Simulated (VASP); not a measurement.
## EuZn: single point with LDA

The system is EuZn.

```
CELL_PARAMETERS angstrom
4.04660 0.00000 0.00000
0.00000 4.04660 0.00000
0.00000 0.00000 4.04660
ATOMIC_POSITIONS crystal
Eu 0.00000 0.00000 0.00000
Zn 0.50000 0.50000 0.50000
```

This cell differs from its parent crystal: volume scaled by 1.2.

```yaml
Program: VASP 6.6.1
Task: single point
Functional: LDA
Potentials_or_basis: VASP PAW PBE potentials, release 64 (Eu, Zn)
Cutoff: 520 eV
k_mesh: 9 × 9 × 9
Occupations: fermi-dirac, width 0.08 eV
Spin: collinear spin, ferromagnetic start
Starting_moments: "[7.0, 0.0] μB"
```

The pressure is -8.3 GPa, the net moment is 7.10 μB per cell and the site moments are Eu +6.63; Zn +0.01 μB. The valence electrons inside the program's atomic spheres are Eu 14.63; Zn 10.66.

Levels at points of the mesh, in eV from the Fermi level:
Spin up:
```
           k point  band 16  band 17  band 18  band 19  band 20  band 21
(0.00, 0.00, 0.00)    -0.42    -0.38     0.41     0.41     3.74     3.74
```
Spin down:
```tsv
k point	band 8	band 9	band 10	band 11	band 12	band 13	band 14	band 15
(0.00, 0.00, 0.00)	-6.86	-6.86	-5.58	1.04	1.04	3.21	3.21	3.21
```

Run time: 88 s on 1 thread of Oxide Virtual Turin-like Processor (shared host), peak memory 0.21 GiB.

Caveat: the PAW data sets were made with another functional, which shifts forces and pressure a little; spin-orbit coupling is left out, which moves the levels of the heavy elements; without U or exact exchange the f levels are misplaced, which can shift volumes. The state reached can hang on the start; a lower one may exist.
